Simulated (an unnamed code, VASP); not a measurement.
# BAsO4: VASP beside the unnamed code

Aim: how closely do two programs agree when they are given the same cell, functional and k mesh?

Calculated with the unnamed code; plane waves, with VASP 6.6.1 beside it; single point at LDA.

The database entry behind the starting cell is an old determination (1934), so it need not match the best structure at ambient conditions.

## 1. The structure

It takes space group I-4 (No. 82, tetragonal). Conventional cell: a = 4.458 Å, b = 4.458 Å, c = 6.796 Å, α = 90.00°, β = 90.00°, γ = 90.00°. Nearest to As lie 4 O at 1.66 Å. Nearest to O lie 1 B at 1.49 Å and 1 As at 1.66 Å. Nearest to B lie 4 O at 1.49 Å. Farther neighbours and most contacts between anions are not listed.

## 2. VASP: single point, LDA

With cell and atoms fixed, the geometry can't cause a difference; cores, projectors, grids and the points listed under the comparison can.

Lines of VASP's logs that name or quote its potential files are left out.

INCAR reads:

```
SYSTEM = BAsO4
PREC = Accurate
ENCUT = 520
EDIFF = 1E-07
NELM = 100
ISMEAR = 0
SIGMA = 0.01
LREAL = .FALSE.
ALGO = Normal
GGA = CA
NBANDS = 22
LORBIT = 11
LWAVE = .FALSE.
LCHARG = .FALSE.
KPAR = 2
```

POSCAR reads:

```
BAsO4
1.0
   -2.2290000000      2.2290000000      3.3980000000
    2.2290000000     -2.2290000000      3.3980000000
    2.2290000000      2.2290000000     -3.3980000000
As O B
1 4 1
Direct
    0.0000000000      0.0000000000      0.0000000000
    0.0200000000      0.6000000000      0.9000000000
    0.8800000000      0.9800000000      0.5800000000
    0.7000000000      0.1200000000      0.1000000000
    0.4000000000      0.3000000000      0.4200000000
    0.7500000000      0.2500000000      0.5000000000
```

KPOINTS reads:

```
Automatic mesh
0
Gamma
6 6 6
0 0 0
```

PAW data sets: As, O and B (PBE family, release 64).

Run with:

```bash
$ mpirun -np 2 vasp_std
```

Numbers of over 12 decimals in the logs are rounded to 6 here.

Log:

```text
[banner, memory and clock lines left out]
running    2 mpi-ranks, on    1 nodes
 distrk:  each k-point on    1 cores,    2 groups
 distr:  one band on    1 cores,    1 groups

 POSCAR found type information on POSCAR AsO B
 POSCAR found :  3 types and       6 ions
|                                                                             |
|               ----> ADVICE to this user running VASP <----                  |
|                                                                             |
|     You enforced a specific xc type in the INCAR file but a different       |
|     [... a line on the potential file left out ...]
|     I HOPE YOU KNOW WHAT YOU ARE DOING!                                     |
|                                                                             |

 LDA part: xc-table for (Slater(with rela. corr.)+CA(PZ))
 , standard interpolation
 POSCAR, INCAR and KPOINTS ok, starting setup
 FFT: planning ... GRIDC
 FFT: planning ... GRID_SOFT
 FFT: planning ... GRID
 WAVECAR not read
 entering main loop
       N       E                     dE             d eps       ncg     rms          rms(c)
DAV:   1     0.177522544063E+03    0.17752E+03   -0.17684E+04  1584   0.138E+03
DAV:   2    -0.403149108239E+02   -0.21784E+03   -0.20854E+03  2144   0.306E+02
DAV:   3    -0.506332783533E+02   -0.10318E+02   -0.10264E+02  2004   0.698E+01
DAV:   4    -0.507319663565E+02   -0.98688E-01   -0.98646E-01  1926   0.759E+00
DAV:   5    -0.507333402920E+02   -0.13739E-02   -0.13738E-02  1992   0.880E-01    0.156E+01
DAV:   6    -0.458401315633E+02    0.48932E+01   -0.15327E+01  1968   0.273E+01    0.595E+00
DAV:   7    -0.457275720363E+02    0.11256E+00   -0.72913E-01  2016   0.575E+00    0.308E+00
DAV:   8    -0.456541494076E+02    0.73423E-01   -0.87216E-02  1968   0.244E+00    0.400E-01
DAV:   9    -0.456511279980E+02    0.30214E-02   -0.14656E-02  1986   0.827E-01    0.171E-01
DAV:  10    -0.456509821724E+02    0.14583E-03   -0.84313E-04  1968   0.238E-01    0.853E-02
DAV:  11    -0.456509864947E+02   -0.43223E-05   -0.11716E-04  1902   0.782E-02    0.319E-02
DAV:  12    -0.456509896373E+02   -0.31425E-05   -0.13065E-05  1992   0.257E-02    0.397E-03
DAV:  13    -0.456509897480E+02   -0.11074E-06   -0.31602E-07  1762   0.467E-03    0.133E-03
DAV:  14    -0.456509897701E+02   -0.22088E-07   -0.78584E-08  1284   0.245E-03
   1 F= -.45650990E+02 E0= -.45650990E+02  d E =-.183391E-58
```

From OUTCAR (step 2):

```text
ion  position               nearest neighbor table
   1  0.000  0.000  0.000-   4 1.66   2 1.66   5 1.66   3 1.66
   2  0.020  0.600  0.900-   6 1.49   1 1.66
   3  0.880  0.980  0.580-   6 1.49   1 1.66
   4  0.700  0.120  0.100-   6 1.49   1 1.66
   5  0.400  0.300  0.420-   6 1.49   1 1.66
   6  0.750  0.250  0.500-   4 1.49   2 1.49   5 1.49   3 1.49

  LATTYP: Found a body centered tetragonal cell.
 ALAT       =     4.4580000000
 C/A-ratio  =     1.5244504262

 Subroutine GETGRP returns: Found  4 space group operations
 (whereof  4 operations were pure point group operations)

The static configuration has the point symmetry S_4 .

 Found     36 irreducible k-points:

   k-points           NKPTS =     36   k-points in BZ     NKDIM =     36   number of bands    NBANDS=     22

   dimension x,y,z NGX =    36 NGY =   36 NGZ =   36
   dimension x,y,z NGXF=    72 NGYF=   72 NGZF=   72

   ENCUT  =  520.0 eV  38.22 Ry    6.18 a.u.   8.62  8.62  8.62*2*pi/ulx,y,z

   NELECT =      32.0000    total number of electrons

 k-points in reciprocal lattice and weights: Automatic mesh
   0.00000000  0.00000000  0.00000000       0.005
   0.16666667  0.00000000  0.00000000       0.037
   0.33333333 -0.00000000  0.00000000       0.037
   0.50000000 -0.00000000  0.00000000       0.019
   0.16666667  0.16666667  0.00000000       0.037
   0.33333333  0.16666667  0.00000000       0.037
  -0.16666667 -0.33333333 -0.00000000       0.037
   0.50000000  0.16666667  0.00000000       0.037
  -0.16666667  0.50000000  0.00000000       0.037
[...]
-0.33333333 -0.33333333  0.33333333       0.009
   0.50000000  0.50000000  0.50000000       0.005

 average (electrostatic) potential at core
       1 -53.8431       2 -73.2049       3 -73.2049       4 -73.2049       5 -73.2049
       6 -31.3087

 E-fermi :   0.2429

 k-point     1 :       0.0000    0.0000    0.0000
  band No.  band energies     occupation
    ...
     12      -0.8204      2.00000
     13      -0.8204      2.00000
     14      -0.4196      2.00000
     15      -0.3142      2.00000
     16      -0.3142      2.00000
     17       5.1553      0.00000
     18       8.0417      0.00000
     19       9.9350      0.00000
     20       9.9350      0.00000
     21      10.5193      0.00000
    ...

 k-point     2 :       0.1667    0.0000    0.0000
  band No.  band energies     occupation
    ...
     12      -1.1701      2.00000
     13      -0.8053      2.00000
     14      -0.5939      2.00000
     15      -0.3802      2.00000
     16      -0.2185      2.00000
     17       5.5758      0.00000
     18       8.2883      0.00000
     19       9.5108      0.00000
     20       9.7735      0.00000
     21      10.7553      0.00000
    ...

 k-point     3 :       0.3333   -0.0000    0.0000
  band No.  band energies     occupation
    ...
     12      -1.4058      2.00000
     13      -0.9450      2.00000
     14      -0.6553      2.00000
     15      -0.3879      2.00000
     16       0.0190      2.00000
     17       6.2101      0.00000
     18       8.6522      0.00000
     19       9.1903      0.00000
     20       9.6454      0.00000
     21      11.0446      0.00000
    ...

  Total        1.5390310      1.5390310      2.1227095      0.0000000      0.0000000     -0.0000000
  in kB       36.5135818     36.5135818     50.3613827      0.0000000      0.0000000     -0.0000000
  external PRESSURE =      41.1295154 kB  Pullay stress =       0.0000000 kB

  energy-cutoff  :      520.00
  volume of cell :       67.53
      direct lattice vectors                 reciprocal lattice vectors
    -2.229000000  2.229000000  3.398000000     0.000000000  0.224315837  0.147145380
     2.229000000 -2.229000000  3.398000000     0.224315837  0.000000000  0.147145380
     2.229000000  2.229000000 -3.398000000     0.224315837  0.224315837  0.000000000

 POSITION                                       TOTAL-FORCE (eV/Angst)
 -----------------------------------------------------------------------------------
      0.00000      0.00000      0.00000         0.000000     -0.000000     -0.000000
      3.29892      0.71328     -0.95144        -1.946312      0.239799     -0.721146
      1.51572      1.06992      4.34944        -0.239799     -1.946312      0.721146
     -1.06992      1.51572      2.44656         1.946312     -0.239799     -0.721146
      0.71328      1.15908      0.95144         0.239799      1.946312      0.721146
      0.00000      2.22900      1.69900         0.000000     -0.000000     -0.000000
 -----------------------------------------------------------------------------------
    total drift:                               -0.000002     -0.000000     -0.000001

  FREE ENERGIE OF THE ION-ELECTRON SYSTEM (eV)
  ---------------------------------------------------
  free  energy   TOTEN  =       -45.6509897701 eV

  energy  without entropy=      -45.6509897701  energy(sigma->0) =      -45.65098977

 total charge
# of ion       s       p       d       tot
------------------------------------------
    1        1.085   1.547   0.491   3.123
    2        1.554   3.578   0.000   5.132
    3        1.554   3.578   0.000   5.132
    4        1.554   3.578   0.000   5.132
    5        1.554   3.578   0.000   5.132
    6        0.630   1.276   0.000   1.906
--------------------------------------------------
tot          7.930  17.138   0.491  25.559

[... 3 further parts left out ...]
```

The PAW data sets were made with PBE, though LDA sets exist; this is a small mismatch.

## 3. The unnamed code: single point, LDA

The unnamed code runs on its default PAW (the set named soft_2) files.

The same cell, functional (in two slightly different forms), mesh and smearing now go to the unnamed code, which takes its cutoff from its data sets.

input.yaml reads:

```yaml
crystal:
  lattice:
    - [-2.229, 2.229, 3.398]
    - [2.229, -2.229, 3.398]
    - [2.229, 2.229, -3.398]
  atoms:
    - { symbol: As, position: [0.0, 0.0, 0.0] }
    - { symbol: O, position: [0.02, 0.6, 0.9] }
    - { symbol: O, position: [0.88, 0.98, 0.58] }
    - { symbol: O, position: [0.7, 0.12, 0.1] }
    - { symbol: O, position: [0.4, 0.3, 0.42] }
    - { symbol: B, position: [0.75, 0.25, 0.5] }
hamiltonian:
  xc: lda
  pseudopotentials: { kind: paw }
kpoints:
  mp_grid: { grid: [6, 6, 6] }
scf:
  occupations: { method: gaussian, width: 0.01 }
  n_extra_bands: 5
output:
  forces: true
  stress: true
  eigenvalues: true
```

Run with:

```bash
$ dft run input.yaml --threads 4 --pin off --max-ram 9216MiB --backend cpu --events-out ev --progress --plain --runs-dir out
```

Log:

```text
scf.n_extra_bands = 5 over 21 filled bands (N_el = 42.0): the run solves 26 bands
Engine: dft, aarch64-unknown-linux-gnu
Pseudopotentials: kind: paw
Pseudopotential: As, paw, valence charge 15, recommended cutoff 420 eV (normal), As.paw
Pseudopotential: O, paw, valence charge 6, recommended cutoff 420 eV (normal), O.paw
Pseudopotential: B, paw, valence charge 3, recommended cutoff 420 eV (normal), B.paw
Functional definition: SPW92
  exchange = slater_x
  correlation = pw_c
Crystal: 6 atoms, lattice volume = 67.531 Å³
Basis set: ecut = 420 eV, 1323 PW (Γ)
Bands: 26, of which v1, the nominal top of the filled ones, is band 21 counted from 1 (20 counted from 0)
Symmetry: 4 space group operations
Space group: I-4 (ITA 82), of the structure as read, at distance tolerance 4.1e-5 Å
k-points: 36 of 216 (time reversal used)
Non-local potential: As, projectors of the file, l = 0: 2, l = 1: 2, l = 2: 3, l = 3: 1
Non-local potential: O, projectors of the file, l = 0: 2, l = 1: 2, l = 2: 1
Non-local potential: B, projectors of the file, l = 0: 2, l = 1: 2, l = 2: 1
PAW form: soft (Blöchl's): semilocal exchange-correlation on the pseudo side does not see the compensation charge
PAW frozen core: As, regenerated for the run's functional, and the local potential with it (the file was generated under x = pbe(κ = 0.804, μ = 0.219515), c = pbe(β = 0.066725))
PAW frozen core: O, regenerated for the run's functional, and the local potential with it (the file was generated under x = pbe(κ = 0.804, μ = 0.219515), c = pbe(β = 0.066725))
PAW frozen core: B, regenerated for the run's functional, and the local potential with it (the file was generated under x = pbe(κ = 0.804, μ = 0.219515), c = pbe(β = 0.066725))
PAW one-centre angular grid: As, 590 points (default); XC on 64 Gauss nodes
PAW one-centre angular grid: O, 110 points (default); XC on 64 Gauss nodes
PAW one-centre angular grid: B, 110 points (default); XC on 64 Gauss nodes
Initial density: superposition of atomic densities (neutral atoms: chi_scale 0, normalization atom), corrected by the library's trained network
Initial wavefunctions: pseudopotential atomic-orbital guess
Functional: x = slater, c = lda
SCF iter   1: F=—  HF=-7144.581387 eV  |F-HF|=—  |Δ(HF+E_count)|=         —  Δρ=1.41e-2  dr2=1.15e-1  ethr=1.77e-3  ⟨swp⟩=6.2  Hψ=4487  notcnv=0
preconditioner: auto → none  [insulator: Δε(μ)=4.923 eV  Ē_g=15.798 eV  σ=0.010 eV  W_gap=1.00  n_scr=14 (ndim 8)  ℏωp=25.6 eV  f_vac=0.160  D(μ)=0.00/eV (n_scr^D=0)  ε∞_Penn≈3.6]
SCF iter   2: F=—  HF=-7144.552369 eV  |F-HF|=—  |Δ(HF+E_count)|=   2.90e-2  Δρ=6.51e-3  dr2=1.52e-2  ethr=2.73e-4  ⟨swp⟩=2.5  Hψ=1878  notcnv=0  defer=36
SCF iter   3: F=—  HF=-7144.547043 eV  |F-HF|=—  |Δ(HF+E_count)|=   5.33e-3  Δρ=1.59e-3  dr2=7.23e-4  ethr=3.61e-5  ⟨swp⟩=2.1  Hψ=1542  notcnv=0  defer=36
SCF iter   4: F=—  HF=-7144.546813 eV  |F-HF|=—  |Δ(HF+E_count)|=   2.30e-4  Δρ=3.04e-4  dr2=4.01e-5  ethr=1.72e-6  ⟨swp⟩=3.0  Hψ=1573  notcnv=0  defer=36
SCF iter   5: F=—  HF=-7144.546798 eV  |F-HF|=—  |Δ(HF+E_count)|=   1.56e-5  Δρ=4.70e-5  dr2=9.12e-7  ethr=9.54e-8  ⟨swp⟩=2.0  Hψ=1650  notcnv=0  defer=36
SCF iter   6: F=-7144.546797 eV  HF=-7144.546797 eV  |F-HF|=4.22e-9  |Δ(HF+E_count)|=   1.86e-7  Δρ=1.65e-5  dr2=5.42e-8  ethr=2.38e-10  ⟨swp⟩=10.0  Hψ=4375  notcnv=0
SCF 1 converged in 6 iterations: F = -7144.546797 eV  dr2 = 5.42e-8
  greatest PAW one-centre occupation: 1.000 electrons in one spin orbital (limit 2), on the As atom at site 0 (counted from 0), in its partial waves of l = 2
SCF converged after 6 iterations
Free energy (F): -7144.546797 eV
Harris-Foulkes:  -7144.546797 eV  (|F-HF|=4.22e-9)
Internal energy: -7144.546797 eV  (E = F + TS)
E sigma→0 (E₀):  -7144.546797 eV
Fermi energy:    6.008660 eV
--- Per-component energies (eV) ---
  E_band       = -432.362128
  E_kinetic    = 853.653100
  E_local      = -4107.342316  (includes V_loc(G=0)·N_el)
  E_nonlocal   = -445.533954
  E_hartree    = 1845.969623
  E_xc         = -397.404933
  E_vxc        = -486.427555  (∫ρ·V_xc dr)
  E_paw        = -2424.897751  (= ΣΔE_a)
  E_vpaw       = 61.333633  (= ΣTr[D̂ρ^β])
  E_aug_tail   = 0.010215  (compensation charges beyond the density's cutoff)
  E_ewald      = -2471.509531
  E_core_change = 2.508750  (= ΣΔE_core)
  E_smearing   = -0.000000  (= −TS)
  E_closure    = -0.000000  (closes the sum)
  Σ components = -7144.546797   (vs F -7144.546797, Δ=0.00e0)
--- Forces (eV/Å), atoms counted from 1 ---
  atom   1  As     0.00000000    -0.00000000     0.00000000
  atom   2  O     -1.58381304    -0.02875990    -0.42645262
  atom   3  O      0.02875990    -1.58381304     0.42645262
  atom   4  O      1.58381304     0.02875990    -0.42645262
  atom   5  O     -0.02875990     1.58381304     0.42645262
  atom   6  B     -0.00000000     0.00000000     0.00000000
  max |Σ_I F_I| component: 9.02e-17 eV/Å
--- Stress (GPa, compression-positive) ---
        0.096040       0.000008       0.000000
       -0.000008       0.096040      -0.000000
        0.000000      -0.000000       1.548193
  P = ⅓ Tr σ = 0.5801 GPa (5.801 kbar)
--- Band table (eV; the first three rows and the last of 36) ---
  k-point 0: bands = [... 17 lower, 2.5481, 2.9510, 3.0415, 3.0415, 8.5308, 11.4438, 13.3184, 13.3184, ... 1 higher]
  k-point 1: bands = [... 17 lower, 2.5046, 2.7161, 2.9926, 3.1283, 9.0652, 11.7369, 12.7391, 13.3439, ... 1 higher]
  k-point 2: bands = [... 17 lower, 2.5246, 2.8153, 3.0843, 3.2919, 9.7694, 12.1373, 12.3851, 13.4720, ... 1 higher]
  k-point 35: bands = [... 17 lower, 1.4373, 1.6859, 3.4190, 3.4190, 10.6309, 11.6675, 11.6675, 12.5724, ... 1 higher]
```

It took 1.5 s on 4 threads of Arm Neoverse V2, shared host; peak memory 0.4 GiB.

The run ends at a pressure of 0.58 GPa, with forces up to 1.6 eV/Å.

## 4. Side by side

Known differences besides the PAW data sets themselves: the two LDA forms differ slightly; the data sets hold 42 valence electrons in the unnamed code (default PAW (the set named soft_2) files) and 32 in VASP; the cutoff is 420 eV in the unnamed code and 520 eV in VASP; the unnamed code makes its cores anew for this functional, VASP keeps those of its PBE data sets. Total energies have different zeros and are not compared.

Compared:

```tsv
quantity	unnamed code	VASP	difference
pressure (GPa)	0.58	4.11	-3.53
gap on the k mesh (eV)	5.044	5.025	+0.020
```

Forces (eV/Å; atoms numbered as in POSCAR):

```tsv
atom	unnamed code x, y, z	VASP x, y, z
As1	0.000, 0.000, 0.000	0.000, 0.000, 0.000
O2	-1.584, -0.029, -0.426	-1.946, 0.240, -0.721
O3	0.029, -1.584, 0.426	-0.240, -1.946, 0.721
O4	1.584, 0.029, -0.426	1.946, -0.240, -0.721
O5	-0.029, 1.584, 0.426	0.240, 1.946, 0.721
B6	0.000, 0.000, 0.000	0.000, 0.000, 0.000
```

The forces differ by 254 meV/Å r.m.s., which is 25.8 % of the r.m.s. force of 0.98 eV/Å (both taken over all components). The unnamed code's pressure holds a Pulay correction of 1.03 GPa; VASP's holds none.

## 5. Looking for the cause

The difference is large enough to ask for its cause, so further runs change the set-up of one program at a time, as the table lists.

```tsv
run	r.m.s. force difference (% of the r.m.s. force)
as above	26
cores kept as stored, as VASP does, whose cores stay as stored	24
The unnamed code's larger PAW set (cutoff 900 eV)	24
norm-conserving potentials (cutoff 1143 eV)	28
```

Wall times of the further runs, in the table's order: the unnamed code 1.5 s, the unnamed code 4.4 s and the unnamed code 4.7 s, on 4 threads of Arm Neoverse V2, shared host.

## 6. Summary of results

```
r.m.s. force difference (single point, LDA) : 26 % of the r.m.s. force
difference in pressure (single point, LDA)  : -3.5 GPa
```

The r.m.s. force difference is 26 % of the r.m.s. force (single point, LDA), beyond the 3 % picked in this series as the mark of a large difference. Also far apart in the single point, LDA pair: the difference in pressure, -3.5 GPa. For single point, LDA: no further run halves the r.m.s. force difference; only the unnamed code's side was varied, and the unnamed code's runs with other potentials lie closer to each other than to VASP, which for this quantity points to VASP's side; this was not tested here. 1 further run on this material is not shown. Differences of this kind measure data sets and numerical settings, not the functional's error against experiment.

[Lines on the potential files, build, host, timing and source positions are cut from VASP's logs without a mark.]

[Logs are printed without paths, hosts, clocks, repeated set-up lines and the standing remarks that a program may print on its own settings, such as how far it seeks lower states.]

[Hosts, paths, dates, database ids (printed as entryN), source tags and the programs' standing remarks are cut or masked in the printed files.]
